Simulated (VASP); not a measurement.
# SnPt3 (Pm-3m) in VASP: single point with PBEsol

Aim: the single point of SnPt3 with PBEsol.

Program: VASP 6.6.1. These are calculated values, not measurements. Logs are shortened: lines on timing, memory, paths and dates and some standing lists are left out, and cuts for length are marked.

## Step 1: The cell of the first run

It takes space group Pm-3m (No. 221, cubic). The conventional cell has a = 4.000 Å, b = 4.000 Å, c = 4.000 Å, α = 90.00°, β = 90.00°, γ = 90.00°. Within 3.7 Å of Sn (site symmetry m-3m) lie 12 Pt at 2.83 Å. Pt (site symmetry 4/mmm) has 4 Sn at 2.83 Å and 8 Pt at 2.83 Å within 3.7 Å.

## Step 2: Single point, PBEsol

Contents of INCAR:

```
SYSTEM = SnPt3
ALGO = Normal ; EDIFF = 1E-6
ENCUT = 500 ; GGA = PS
GGA_COMPAT = .FALSE. ; ISIF = 2
ISMEAR = 0 ; LASPH = .TRUE.
LCHARG = .FALSE. ; LREAL = .FALSE.
LWAVE = .FALSE. ; NBANDS = 30
NELM = 120 ; PREC = Accurate
SIGMA = 0.1
```

Contents of KPOINTS:

```
k-points
0
G
  10 10 10
  0 0 0
```

Contents of POSCAR:

```
SnPt3
1.0
    4.0000000000      0.0000000000      0.0000000000
    0.0000000000      4.0000000000      0.0000000000
    0.0000000000      0.0000000000      4.0000000000
Sn Pt
1 3
Direct
    0.0000000000      0.0000000000      0.0000000000
    0.0000000000      0.5000000000      0.5000000000
    0.5000000000      0.0000000000      0.5000000000
    0.5000000000      0.5000000000      0.0000000000
```

Potentials or basis: VASP PAW PBE potentials, release 64 (Sn_d, Pt).

Launch:

```bash
$ cat potpaw_PBE.64/Sn_d/POTCAR potpaw_PBE.64/Pt/POTCAR > POTCAR
$ mpirun -np 1 vasp_std > vasp.out
```

OUTCAR:

```text
SYSTEM = SnPt3
   EDIFF = 1E-6
   ENCUT = 500
   GGA = PS
   ISIF = 2
   ISMEAR = 0
   LASPH = .TRUE.
   LREAL = .FALSE.
   NELM = 120
   PREC = Accurate

 ion  position               nearest neighbor table
   1  0.000  0.000  0.000-   2 2.83   3 2.83   4 2.83   2 2.83   3 2.83   2 2.83   4 2.83   2 2.83
                             3 2.83   4 2.83   3 2.83   4 2.83
   2  0.000  0.500  0.500-   1 2.83   3 2.83   4 2.83   1 2.83   4 2.83   1 2.83   3 2.83   1 2.83
                             3 2.83   4 2.83   4 2.83   3 2.83
   3  0.500  0.000  0.500-   1 2.83   2 2.83   4 2.83   1 2.83   4 2.83   2 2.83   4 2.83   4 2.83
                             1 2.83   2 2.83   1 2.83   2 2.83
   4  0.500  0.500  0.000-   1 2.83   2 2.83   3 2.83   2 2.83   3 2.83   1 2.83   3 2.83   3 2.83
                             1 2.83   2 2.83   2 2.83   1 2.83

  LATTYP: Found a simple cubic cell.
 ALAT       =     4.0000000000

  Lattice vectors:

 A1 = (   4.0000000000,   0.0000000000,   0.0000000000)
 A2 = (   0.0000000000,   4.0000000000,   0.0000000000)
 A3 = (   0.0000000000,   0.0000000000,   4.0000000000)

Analysis of symmetry for initial positions (statically):
=====================================================================
 Subroutine PRICEL returns:
 Original cell was already a primitive cell.

 Routine SETGRP: Setting up the symmetry group for a
 simple cubic supercell.

 Subroutine GETGRP returns: Found 48 space group operations
 (whereof 48 operations were pure point group operations)
 out of a pool of 48 trial point group operations.

The static configuration has the point symmetry O_h .

Analysis of symmetry for dynamics (positions and initial velocities):
=====================================================================
 Subroutine PRICEL returns:
 Original cell was already a primitive cell.

 Routine SETGRP: Setting up the symmetry group for a
 simple cubic supercell.

 Subroutine GETGRP returns: Found 48 space group operations
 (whereof 48 operations were pure point group operations)
 out of a pool of 48 trial point group operations.

The dynamic configuration has the point symmetry O_h .

 Subroutine INISYM returns: Found 48 space group operations
 (whereof 48 operations are pure point group operations),
 and found     1 'primitive' translations

----------------------------------------------------------------------------------------

                                     Primitive cell

  volume of cell :      64.0000

  direct lattice vectors                    reciprocal lattice vectors
     4.000000000  0.000000000  0.000000000     0.250000000  0.000000000  0.000000000
     0.000000000  4.000000000  0.000000000     0.000000000  0.250000000  0.000000000
     0.000000000  0.000000000  4.000000000     0.000000000  0.000000000  0.250000000

  length of vectors
     4.000000000  4.000000000  4.000000000     0.250000000  0.250000000  0.250000000

  position of ions in fractional coordinates (direct lattice)
     0.000000000  0.000000000  0.000000000
     0.000000000  0.500000000  0.500000000
     0.500000000  0.000000000  0.500000000
     0.500000000  0.500000000  0.000000000

  ion indices of the primitive-cell ions
   primitive index   ion index
                 1           1
                 2           2
                 3           3
                 4           4

----------------------------------------------------------------------------------------

 KPOINTS: k-points

Automatic generation of k-mesh.
 Grid dimensions read from file:
 generate k-points for:   10   10   10

 Generating k-lattice:

  Cartesian coordinates                     Fractional coordinates (reciprocal lattice)
     0.025000000  0.000000000  0.000000000     0.100000000  0.000000000  0.000000000
     0.000000000  0.025000000  0.000000000     0.000000000  0.100000000  0.000000000
     0.000000000  0.000000000  0.025000000     0.000000000  0.000000000  0.100000000

  Length of vectors
     0.025000000  0.025000000  0.025000000

  Shift w.r.t. Gamma in fractional coordinates (k-lattice)
     0.000000000  0.000000000  0.000000000

 Subroutine IBZKPT returns following result:
 ===========================================

 Found     56 irreducible k-points:

 Following reciprocal coordinates:
            Coordinates               Weight
  0.000000  0.000000  0.000000      1.000000
  0.100000  0.000000  0.000000      6.000000
  0.200000  0.000000  0.000000      6.000000
  0.300000  0.000000  0.000000      6.000000
  0.400000  0.000000  0.000000      6.000000
  0.500000  0.000000  0.000000      3.000000
[... 16 lines left out ...]
  0.200000  0.100000  0.100000     24.000000
  0.300000  0.100000  0.100000     24.000000
 [... further k-points ...]
   k-points           NKPTS =     56   k-points in BZ     NKDIM =     56   number of bands    NBANDS=     30
   number of dos      NEDOS =    301   number of ions     NIONS =      4
   total plane-waves  NPLWV =  27000
   dimension x,y,z NGX =    30 NGY =   30 NGZ =   30
   dimension x,y,z NGXF=    60 NGYF=   60 NGZF=   60
   ions per type =               1   3
   NGX,Y,Z   is equivalent  to a cutoff of  12.47, 12.47, 12.47 a.u.
   NGXF,Y,Z  is equivalent  to a cutoff of  24.94, 24.94, 24.94 a.u.
 SYSTEM =  SnPt3
   PREC   = accura    normal or accurate (medium, high low for compatibility)
   ISTART =      0    job   : 0-new  1-cont  2-samecut
   ICHARG =      2    charge: 1-file 2-atom 10-const
   ISPIN  =      1    spin polarized calculation?
   LNONCOLLINEAR =      F non collinear calculations
   LSORBIT =      F    spin-orbit coupling
   LASPH  =      T    aspherical Exc in radial PAW
   ENCUT  =  500.0 eV  36.75 Ry    6.06 a.u.   7.29  7.29  7.29*2*pi/ulx,y,z
   NELM   =    120;   NELMIN=  2; NELMDL= -5     # of ELM steps
   EDIFF  = 0.1E-05   stopping-criterion for ELM
   LREAL  =      F    real-space projection
   EDIFFG = 0.1E-04   stopping-criterion for IOM
   NSW    =      0    number of steps for IOM
   IBRION =     -1    ionic relax: 0-MD 1-quasi-New 2-CG
   NFREE  =      0    steps in history (QN), initial steepest desc. (CG)
   ISIF   =      2    stress and relaxation
   ISYM   =      2    0-nonsym 1-usesym 2-fastsym
   POTIM  = 0.5000    time-step for ionic-motion
   TEBEG  =    0.0;   TEEND  =   0.0 temperature during run
   PSTRESS=    0.0 pullay stress
   NELECT =      44.0000    total number of electrons
   NUPDOWN=      -1.0000    fix difference up-down
   EMIN   =  10.00;   EMAX   =-10.00  energy-range for DOS
   EFERMI =   0.00;   METHOD = LEGACY
   ISMEAR =     0;   SIGMA  =   0.10  broadening in eV -4-tet -1-fermi 0-gaus
   EFERMI_NEDOS =   21; number of points for ismear=-14 and -15
   IALGO  =     38    algorithm
   IMIX   =      4    mixing-type and parameters
     AMIX     =   0.40;   BMIX     =  1.00
     AMIX_MAG =   1.60;   BMIX_MAG =  1.00
  volume/ion in A,a.u.               =      16.00       107.97
  Fermi-wavevector in a.u.,A,eV,Ry     =   1.444882  2.730431 28.404667  2.087684
  Thomas-Fermi vector in A             =   2.563127
   LORBIT       =      0    0 simple, 1 ext, 2 COOP (PROOUT), +10 PAW based schemes
   GGA     = PS    functional components
   LHFCALC =     F    Hartree Fock is set to
   AEXX    =    0.0000 exact exchange contribution
   IVDW    =     0    specifies the selected vdW correction
   LEPSILON=     F    determine dielectric tensor
   LRPA    =     F    only Hartree local field effects (RPA)
 non-spin polarized calculation
 Gauss-broadening in eV      SIGMA  =   0.10
  energy-cutoff  :      500.00
  volume of cell :       64.00
 maximum number of plane-waves:      1647
 NGX is ok and might be reduce to    30
   NGX = 15   NGY = 15   NGZ = 15

 number of electron      44.0000025 magnetization

 Free energy of the ion-electron system (eV)
  ---------------------------------------------------
  ext. energy  EPLUGINS =         0.00000000
  ---------------------------------------------------
  free energy    TOTEN  =       -26.73291017 eV

  energy without entropy =      -26.72755744  energy(sigma->0) =      -26.73023380

 E-fermi :  11.8076     XC(G=0): -13.2516

 val. band max:       11.7944240174   @ k =   0.1000   0.1000   0.1000
 cond. band min:      11.8169194574   @ k =   0.1000   0.1000   0.0000
 fundamental gap:      0.0224954401
 Fermi energy:        11.8076388177

 k-point     1 :       0.0000    0.0000    0.0000
  band No.  band energies     occupation
      1     -10.0735      2.00000
      2     -10.0735      2.00000
      3     -10.0574      2.00000
      4     -10.0574      2.00000
      5     -10.0574      2.00000
      6      -0.2681      2.00000
[... 22 lines left out ...]
     29      19.5430      0.00000
     30      19.5430      0.00000

 k-point     2 :       0.1000    0.0000    0.0000
  band No.  band energies     occupation
      1     -10.0719      2.00000
      2     -10.0692      2.00000
      3     -10.0571      2.00000
      4     -10.0559      2.00000
      5     -10.0559      2.00000
      6      -0.1551      2.00000
[... 22 lines left out ...]
     29      19.6292      0.00000
     30      20.1690      0.00000

 k-point     3 :       0.2000    0.0000    0.0000
  band No.  band energies     occupation
      1     -10.0679      2.00000
      2     -10.0580      2.00000
      3     -10.0564      2.00000
      4     -10.0522      2.00000
      5     -10.0522      2.00000
      6       0.1782      2.00000
[... 22 lines left out ...]
     29      19.5236      0.00000
     30      20.4719      0.00000

 k-point     4 :       0.3000    0.0000    0.0000
  band No.  band energies     occupation
      1     -10.0630      2.00000
      2     -10.0555      2.00000
      3     -10.0476      2.00000
      4     -10.0476      2.00000
      5     -10.0441      2.00000
      6       0.7095      2.00000
[... 22 lines left out ...]
     29      19.4063      0.00000
     30      19.7494      0.00000

 k-point     5 :       0.4000    0.0000    0.0000
  band No.  band energies     occupation
      1     -10.0589      2.00000
      2     -10.0547      2.00000
      3     -10.0438      2.00000
      4     -10.0438      2.00000
      5     -10.0329      2.00000
      6       1.3697      2.00000
[... 22 lines left out ...]
     29      19.3071      0.00000
     30      20.0846      0.00000
[... 526 lines left out ...]
     29      20.1556      0.00000
     30      20.1556      0.00000

 k-point    22 :       0.1000    0.1000    0.1000
  band No.  band energies     occupation
      1     -10.0656      2.00000
      2     -10.0656      2.00000
      3     -10.0543      2.00000
      4     -10.0542      2.00000
      5     -10.0542      2.00000
      6       0.0669      2.00000
[... 22 lines left out ...]
     29      20.4649      0.00000
     30      20.4649      0.00000

 k-point    23 :       0.2000    0.1000    0.1000
  band No.  band energies     occupation
      1     -10.0632      2.00000
      2     -10.0571      2.00000
      3     -10.0528      2.00000
      4     -10.0506      2.00000
      5     -10.0501      2.00000
      6       0.3914      2.00000
[... 22 lines left out ...]
     29      19.6587      0.00000
     30      20.8920      0.00000

 k-point    24 :       0.3000    0.1000    0.1000
  band No.  band energies     occupation
      1     -10.0591      2.00000
      2     -10.0539      2.00000
      3     -10.0491      2.00000
      4     -10.0472      2.00000
      5     -10.0396      2.00000
      6       0.9059      2.00000
[... 22 lines left out ...]
     29      19.8907      0.00000
     30      21.1764      0.00000

 [... further k-points ...]
[... 5 lines left out ...]
  --------------------------------------------------------------------------------------
  -------------------------------------------------------------------------------------
  Total        0.4043901      0.4043901      0.4043901      0.0000000      0.0000000      0.0000000
  in kB       10.1235101     10.1235101     10.1235101      0.0000000      0.0000000      0.0000000
  external PRESSURE =      10.1235101 kB  Pullay stress =       0.0000000 kB

 VOLUME and BASIS-vectors are now :
 -----------------------------------------------------------------------------
  energy-cutoff  :      500.00
  volume of cell :       64.00
      direct lattice vectors                 reciprocal lattice vectors
     4.000000000  0.000000000  0.000000000     0.250000000  0.000000000  0.000000000
     0.000000000  4.000000000  0.000000000     0.000000000  0.250000000  0.000000000
     0.000000000  0.000000000  4.000000000     0.000000000  0.000000000  0.250000000

 POSITION                                       TOTAL-FORCE (eV/Angst)
 -----------------------------------------------------------------------------------
      0.00000      0.00000      0.00000         0.000000      0.000000      0.000000
      0.00000      2.00000      2.00000         0.000000      0.000000      0.000000
      2.00000      0.00000      2.00000         0.000000      0.000000      0.000000
      2.00000      2.00000      0.00000         0.000000      0.000000      0.000000
 -----------------------------------------------------------------------------------
    total drift:                                0.000000      0.000000     -0.000000

  FREE ENERGIE OF THE ION-ELECTRON SYSTEM (eV)
  ---------------------------------------------------
  free  energy   TOTEN  =       -26.7329101665 eV

  energy  without entropy=      -26.7275574354  energy(sigma->0) =      -26.73023380
```

Run time: 95 s. Hardware: 1 thread of Intel Xeon (Emerald Rapids), shared host; peak memory 0.23 GiB.

Results:

| Item | Value |
| --- | --- |
| Free energy | -26.7329 eV |
| Pressure | 1.0 GPa |
| Band gap on the k mesh | zero (bands 22 and 23 overlap by 0.46 eV) |

Caveat: the PAW data sets were made with another functional, which shifts forces and pressure a little; spin-orbit coupling is left out, which moves the levels of the heavy elements.

The gap in the log of VASP goes by the Fermi energy; the results here count the filled bands.